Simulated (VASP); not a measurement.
# Au (Im-3m) in VASP: a series of runs

Au is run at these levels: LDA; tasks: single point, relaxation of cell and atoms.

Program: VASP 6.6.1. These are calculated values, not measurements. Logs are shortened: lines on timing, memory, paths and dates and some standing lists are left out, and cuts for length are marked.

## Step 1: The cell of the first run

The structure is cubic, space group Im-3m (No. 229). Conventional cell: a = 3.213 Å, b = 3.213 Å, c = 3.213 Å, α = 90.00°, β = 90.00°, γ = 90.00°. Within 3.7 Å of Au (site symmetry m-3m) lie 14 Au at 2.78 to 3.21 Å.

This isn't the form of Au at room conditions, which is fcc.

## Step 2: Single point, LDA

The input, INCAR:

```
SYSTEM = Au
  ALGO = Fast
  EDIFF = 1E-6
  ENCUT = 520
  GGA = CA
  ISIF = 2
  ISMEAR = 0
  LASPH = .True.
  LCHARG = .True.
  LELF = .True.
  LREAL = .False.
  LVHAR = .True.
  LWAVE = .False.
  NBANDS = 12
  NELM = 60
  PREC = Accurate
  SIGMA = 0.1
```

The input, KPOINTS:

```
k-points
0
Gamma
  8 8 8
  0 0 0
```

The input, POSCAR:

```
Au
1.0
    1.6066953710      1.6066953710      1.6066953710
   -1.6066953710      1.6066953710      1.6066953710
   -1.6066953710     -1.6066953710      1.6066953710
Au
1
Direct
    0.0000000000      0.0000000000      0.0000000000
```

Potentials or basis: VASP PAW LDA potentials, release 64 (Au).

Run with:

```
$ cat potpaw_LDA.64/Au/POTCAR > POTCAR
$ mpirun -np 1 vasp_std > vasp.out
```

OUTCAR:

```text
SYSTEM = Au
   EDIFF = 1E-6
   ENCUT = 520
   GGA = CA
   ISIF = 2
   ISMEAR = 0
   LASPH = .True.
   LREAL = .False.
   NELM = 60
   PREC = Accurate

 ion  position               nearest neighbor table
   1  0.000  0.000  0.000-

  LATTYP: Found a body centered cubic cell.
 ALAT       =     3.2133907420

  Lattice vectors:

 A1 = (   1.6066953710,  -1.6066953710,  -1.6066953710)
 A2 = (   1.6066953710,   1.6066953710,   1.6066953710)
 A3 = (  -1.6066953710,  -1.6066953710,   1.6066953710)

Analysis of symmetry for initial positions (statically):
=====================================================================
 Subroutine PRICEL returns:
 Original cell was already a primitive cell.

 Routine SETGRP: Setting up the symmetry group for a
 body centered cubic supercell.

 Subroutine GETGRP returns: Found 48 space group operations
 (whereof 48 operations were pure point group operations)
 out of a pool of 48 trial point group operations.

The static configuration has the point symmetry O_h .

Analysis of symmetry for dynamics (positions and initial velocities):
=====================================================================
 Subroutine PRICEL returns:
 Original cell was already a primitive cell.

 Routine SETGRP: Setting up the symmetry group for a
 body centered cubic supercell.

 Subroutine GETGRP returns: Found 48 space group operations
 (whereof 48 operations were pure point group operations)
 out of a pool of 48 trial point group operations.

The dynamic configuration has the point symmetry O_h .

 Subroutine INISYM returns: Found 48 space group operations
 (whereof 48 operations are pure point group operations),
 and found     1 'primitive' translations

----------------------------------------------------------------------------------------

                                     Primitive cell

  volume of cell :      16.5905

  direct lattice vectors                    reciprocal lattice vectors
     1.606695371  1.606695371  1.606695371     0.311197760  0.000000000  0.311197760
    -1.606695371  1.606695371  1.606695371    -0.311197760  0.311197760  0.000000000
    -1.606695371 -1.606695371  1.606695371     0.000000000 -0.311197760  0.311197760

  length of vectors
     2.782878015  2.782878015  2.782878015     0.440100092  0.440100092  0.440100092

  position of ions in fractional coordinates (direct lattice)
     0.000000000  0.000000000  0.000000000

  ion indices of the primitive-cell ions
   primitive index   ion index
[... 82 lines left out ...]
   TEBEG  =    0.0;   TEEND  =   0.0 temperature during run
   PSTRESS=    0.0 pullay stress
   NELECT =      11.0000    total number of electrons
   NUPDOWN=      -1.0000    fix difference up-down
   EMIN   =  10.00;   EMAX   =-10.00  energy-range for DOS
   EFERMI =   0.00;   METHOD = LEGACY
   ISMEAR =     0;   SIGMA  =   0.10  broadening in eV -4-tet -1-fermi 0-gaus
   EFERMI_NEDOS =   21; number of points for ismear=-14 and -15
   IALGO  =     68    algorithm
   IMIX   =      4    mixing-type and parameters
     AMIX     =   0.40;   BMIX     =  1.00
     AMIX_MAG =   1.60;   BMIX_MAG =  1.00
  volume/ion in A,a.u.               =      16.59       111.96
  Fermi-wavevector in a.u.,A,eV,Ry     =   1.427531  2.697642 27.726558  2.037844
  Thomas-Fermi vector in A             =   2.547690
   LORBIT       =      0    0 simple, 1 ext, 2 COOP (PROOUT), +10 PAW based schemes
   GGA     = CA    functional components
   LHFCALC =     F    Hartree Fock is set to
   AEXX    =    0.0000 exact exchange contribution
   IVDW    =     0    specifies the selected vdW correction
   LEPSILON=     F    determine dielectric tensor
   LRPA    =     F    only Hartree local field effects (RPA)
 non-spin polarized calculation
 RMM-DIIS sequential band-by-band and
 Gauss-broadening in eV      SIGMA  =   0.10
  energy-cutoff  :      520.00
  volume of cell :       16.59
 maximum number of plane-waves:       466
 NGX is ok and might be reduce to    24
   NGX = 11   NGY = 11   NGZ = 11

 number of electron      11.0000000 magnetization

 Free energy of the ion-electron system (eV)
  ---------------------------------------------------
  ext. energy  EPLUGINS =         0.00000000
  ---------------------------------------------------
  free energy    TOTEN  =        -4.38843502 eV

  energy without entropy =       -4.38187483  energy(sigma->0) =       -4.38515493

 E-fermi :   9.9672     XC(G=0): -13.1450

 val. band max:        9.5666982282   @ k =   0.3750   0.2500   0.2500
 cond. band min:       9.9738046129   @ k =   0.5000   0.1250  -0.0000
 fundamental gap:      0.4071063846
 Fermi energy:         9.9672188861

 k-point     1 :       0.0000    0.0000    0.0000
  band No.  band energies     occupation
      1      -0.4433      2.00000
      2       4.6764      2.00000
      3       4.6764      2.00000
      4       4.6764      2.00000
      5       6.7331      2.00000
      6       6.7331      2.00000
      7      26.2210      0.00000
      8      26.2210      0.00000
      9      26.2210      0.00000
     10      34.4633      0.00000
     11      34.4637      0.00000
     12      34.4677      0.00000
[... 331 lines left out ...]
 k-point    24 :       0.5000    0.2500    0.2500
  band No.  band energies     occupation
      1       3.2291      2.00000
      2       3.9783      2.00000
      3       5.2638      2.00000
      4       5.9726      2.00000
      5       8.1494      2.00000
      6      13.2045      0.00000
      7      13.6638      0.00000
      8      19.9792      0.00000
      9      23.7322      0.00000
     10      28.2719      0.00000
     11      30.3794      0.00000
     12      34.9729      0.00000

 [... further k-points ...]

------------------------ aborting loop because EDIFF is reached ----------------------------------------

  FORCE on cell =-STRESS in cart. coord.  units (eV):
  Direction    XX          YY          ZZ          XY          YZ          ZX
  --------------------------------------------------------------------------------------
  -------------------------------------------------------------------------------------
  Total        0.0519658      0.0519658      0.0519658     -0.0000000      0.0000000     -0.0000000
  in kB        5.0184282      5.0184282      5.0184282     -0.0000000      0.0000000     -0.0000000
  external PRESSURE =       5.0184282 kB  Pullay stress =       0.0000000 kB

 VOLUME and BASIS-vectors are now :
 -----------------------------------------------------------------------------
  energy-cutoff  :      520.00
  volume of cell :       16.59
      direct lattice vectors                 reciprocal lattice vectors
     1.606695371  1.606695371  1.606695371     0.311197760  0.000000000  0.311197760
    -1.606695371  1.606695371  1.606695371    -0.311197760  0.311197760  0.000000000
    -1.606695371 -1.606695371  1.606695371     0.000000000 -0.311197760  0.311197760

 POSITION                                       TOTAL-FORCE (eV/Angst)
 -----------------------------------------------------------------------------------
      0.00000      0.00000      0.00000         0.000000     -0.000000      0.000000
 -----------------------------------------------------------------------------------
    total drift:                                0.000000     -0.000000      0.000000

  FREE ENERGIE OF THE ION-ELECTRON SYSTEM (eV)
  ---------------------------------------------------
  free  energy   TOTEN  =        -4.3884350192 eV

  energy  without entropy=       -4.3818748324  energy(sigma->0) =       -4.38515493
```

Run time: 10 s. Hardware: 1 thread of Intel Xeon 8259CL, shared host; peak memory 0.13 GiB.

Results:

```yaml
Free_energy: -4.3884 eV
Pressure: 0.5 GPa
Band_gap_on_the_k_mesh: zero (an odd number of electrons rules out a gap without spin polarisation)
```

Caveat: spin-orbit coupling is left out, which moves the levels of the heavy elements.

## Step 3: Relaxation of cell and atoms, LDA

This run uses another cell than the first one, of 18.21 Å³/atom.

The input, INCAR:

```
PREC = Accurate
ENCUT = 600
EDIFF = 1E-7
ISMEAR = 0
SIGMA = 0.1
LREAL = False
LASPH = True
NELM = 60
ALGO = Normal
ISIF = 3
LWAVE = False
LCHARG = False
GGA = CA
IBRION = 2
NSW = 100
EDIFFG = -0.05
```

The input, KPOINTS:

```
regular mesh
0
Gamma
  8 8 8
```

The input, POSCAR:

```
Au
1.0
    1.6572690000      1.6572690000      1.6572690000
   -1.6572690000      1.6572690000      1.6572690000
   -1.6572690000     -1.6572690000      1.6572690000
Au
1
Direct
    0.0000000000      0.0000000000      0.0000000000
```

Potentials or basis: VASP PAW LDA potentials, release 64 (Au).

Run with:

```
$ cat potpaw_LDA.64/Au/POTCAR > POTCAR
$ mpirun -np 1 vasp_std > vasp.out
```

Wall time 23 s (1 thread of Intel Xeon 8259CL, shared host); peak memory 0.14 GiB.

It converged, with:

* Free energy: -4.3886 eV
* Relaxed volume: 16.65 Å³/atom
* Relaxed cell: a = 2.786 Å, b = 2.786 Å, c = 2.786 Å, α = 70.53°, β = 109.47°, γ = 70.53°
* Space group after relaxing (to 0.1 Å): Im-3m (No. 229)
* Energy gained by relaxing: 71.3 meV/atom
* Ionic steps: 4
* Pressure after relaxing: -0.2 GPa
* Band gap on the k mesh: zero (an odd number of electrons rules out a gap without spin polarisation)

The path:
```
step  energy change (eV)  largest force (eV/Å)  pressure (GPa)  volume (Å³)
   1              0.0000                0.0000          -13.13        18.21
   2              0.1405                0.0000           37.71        14.55
   3             -0.0712                0.0000           -0.62        16.70
   4             -0.0713                0.0000           -0.16        16.65
```

Final structure:
```cif
data_structure
_symmetry_space_group_name_H-M 'P 1'
_symmetry_Int_Tables_number 1
_cell_length_a 2.7864
_cell_length_b 2.7864
_cell_length_c 2.7864
_cell_angle_alpha 70.529
_cell_angle_beta 109.471
_cell_angle_gamma 70.529
_cell_volume 16.65
loop_
_atom_site_label
_atom_site_type_symbol
_atom_site_fract_x
_atom_site_fract_y
_atom_site_fract_z
_atom_site_occupancy
Au1 Au 0.00000 0.00000 0.00000 1
```

Levels at points of the mesh, in eV from the Fermi level:
| k point | band 3 | band 4 | band 5 | band 6 | band 7 | band 8 |
| --- | --- | --- | --- | --- | --- | --- |
| (0.00, 0.00, 0.00) | -5.27 | -5.27 | -3.22 | -3.22 | 16.26 | 16.26 |
| (0.50, 0.00, 0.00) | -3.38 | -3.00 | -1.61 | -1.00 | 3.47 | 12.13 |
| (0.50, 0.50, 0.50) | -2.02 | -2.02 | -2.02 | 6.04 | 6.04 | 6.04 |

Caveat: spin-orbit coupling is left out, which moves the levels of the heavy elements.

## Step 4: Single point, LDA

The input, INCAR:

```
PREC = Accurate
ENCUT = 520
EDIFF = 1E-7
ISMEAR = 0
SIGMA = 0.1
LREAL = F
LASPH = T
NELM = 80
ALGO = Normal
ISIF = 2
LWAVE = F
LCHARG = F
GGA = CA
NBANDS = 12
```

The input, KPOINTS:

```
Automatic mesh
0
Gamma
  16 16 16
```

The input, POSCAR:

```
Au
1.0
    1.6066953710      1.6066953710      1.6066953710
   -1.6066953710      1.6066953710      1.6066953710
   -1.6066953710     -1.6066953710      1.6066953710
Au
1
Direct
    0.0000000000      0.0000000000      0.0000000000
```

Run with:

```
$ cat potpaw_LDA.64/Au/POTCAR > POTCAR
$ mpirun -np 1 vasp_std > vasp.out
```

Wall time 34 s (1 thread of Intel Xeon 8259CL, shared host); peak memory 0.15 GiB.

The run converged. Its results:

```yaml
Free_energy: -4.4264 eV
Pressure: 0.5 GPa
Band_gap_on_the_k_mesh: zero (an odd number of electrons rules out a gap without spin polarisation)
```

Levels at points of the mesh, in eV from the Fermi level:
| k point | band 2 | band 3 | band 4 | band 5 | band 6 | band 7 | band 8 | band 9 | band 10 | band 11 |
| --- | --- | --- | --- | --- | --- | --- | --- | --- | --- | --- |
| (0.00, 0.00, 0.00) | -5.05 | -5.05 | -5.05 | -2.99 | -2.99 | 16.48 | 16.48 | 16.48 | 24.73 | 24.73 |
| (0.50, 0.00, 0.00) | -6.20 | -3.15 | -2.77 | -1.36 | -0.79 | 3.73 | 12.36 | 14.02 | 22.32 | 22.64 |
| (0.50, 0.50, 0.50) | -7.10 | -1.77 | -1.77 | -1.77 | 6.27 | 6.27 | 6.27 | 10.03 | 16.40 | 16.40 |

Caveat: spin-orbit coupling is left out, which moves the levels of the heavy elements.

## Step 5: Relaxation of cell and atoms, LDA

The input, INCAR:

```
SYSTEM = Au
PREC = Accurate
ENCUT = 600
EDIFF = 1E-7
ISMEAR = 0
SIGMA = 0.1
LREAL = .False.
LASPH = .True.
NELM = 80
ALGO = Normal
ISIF = 3
LWAVE = .False.
LCHARG = .False.
GGA = CA
IBRION = 2
NSW = 100
EDIFFG = -0.005
```

The input, KPOINTS:

```
regular mesh
0
Gamma
  16 16 16
  0 0 0
```

POSCAR is that of step 4.

Run with:

```
$ cat potpaw_LDA.64/Au/POTCAR > POTCAR
$ mpirun -np 1 vasp_std > vasp.out
```

It took 58 s on 1 thread of Intel Xeon 8259CL, shared host; peak memory 0.15 GiB.

The run converged. Its results:

```yaml
Free_energy: -4.4264 eV
Relaxed_volume: 16.64 Å³/atom
Relaxed_cell: a = 2.786 Å, b = 2.786 Å, c = 2.786 Å, α = 70.53°, β = 109.47°, γ = 70.53°
Space_group_after_relaxing_to_0.1_Å: Im-3m (No. 229)
Energy_gained_by_relaxing: 0.1 meV/atom
Ionic_steps: 3
Pressure_after_relaxing: 0.0 GPa
Band_gap_on_the_k_mesh: zero (an odd number of electrons rules out a gap without spin polarisation)
```

Final structure:
```
CELL_PARAMETERS angstrom
1.60829 1.60829 1.60829
-1.60829 1.60829 1.60829
-1.60829 -1.60829 1.60829
ATOMIC_POSITIONS crystal
Au 0.00000 0.00000 0.00000
```

Levels at points of the mesh, in eV from the Fermi level:
| k point | band 2 | band 3 | band 4 | band 5 | band 6 | band 7 | band 8 | band 9 |
| --- | --- | --- | --- | --- | --- | --- | --- | --- |
| (0.00, 0.00, 0.00) | -5.03 | -5.03 | -5.03 | -2.98 | -2.98 | 16.48 | 16.48 | 16.48 |
| (0.50, 0.00, 0.00) | -6.18 | -3.14 | -2.76 | -1.36 | -0.78 | 3.71 | 12.35 | 14.00 |
| (0.50, 0.50, 0.50) | -7.07 | -1.77 | -1.77 | -1.77 | 6.27 | 6.27 | 6.27 | 9.99 |

Caveat: spin-orbit coupling is left out, which moves the levels of the heavy elements.

## Step 6: Overview

| task | cell | k mesh | cutoff (eV) | gap on the mesh (eV) | pressure (GPa) | relaxed volume (Å³/atom) |
| --- | --- | --- | --- | --- | --- | --- |
| single point | a = 2.783 Å, angles 70.5, 109.5, 70.5°, 1 atom | 8 × 8 × 8 | 520 | none | 0.5 | - |
| relaxation of cell and atoms | relaxed from a = 2.870 Å, angles 70.5, 109.5, 70.5°, 1 atom | 8 × 8 × 8 | 600 | none | -0.2 | 16.65 |
| single point | a = 2.783 Å, angles 70.5, 109.5, 70.5°, 1 atom | 16 × 16 × 16 | 520 | none | 0.5 | - |
| relaxation of cell and atoms | relaxed from a = 2.783 Å, angles 70.5, 109.5, 70.5°, 1 atom | 16 × 16 × 16 | 600 | none | 0.0 | 16.64 |

Alike in all rows: level LDA; potentials or basis VASP PAW LDA potentials, release 64 (Au); no spin polarisation; smearing gaussian 0.1 eV.

Caveats: spin-orbit coupling is left out, which moves the levels of the heavy elements.

Absolute energies hang on the potentials; compare differences alone.

The gap in the log of VASP goes by the Fermi energy; the results here count the filled bands.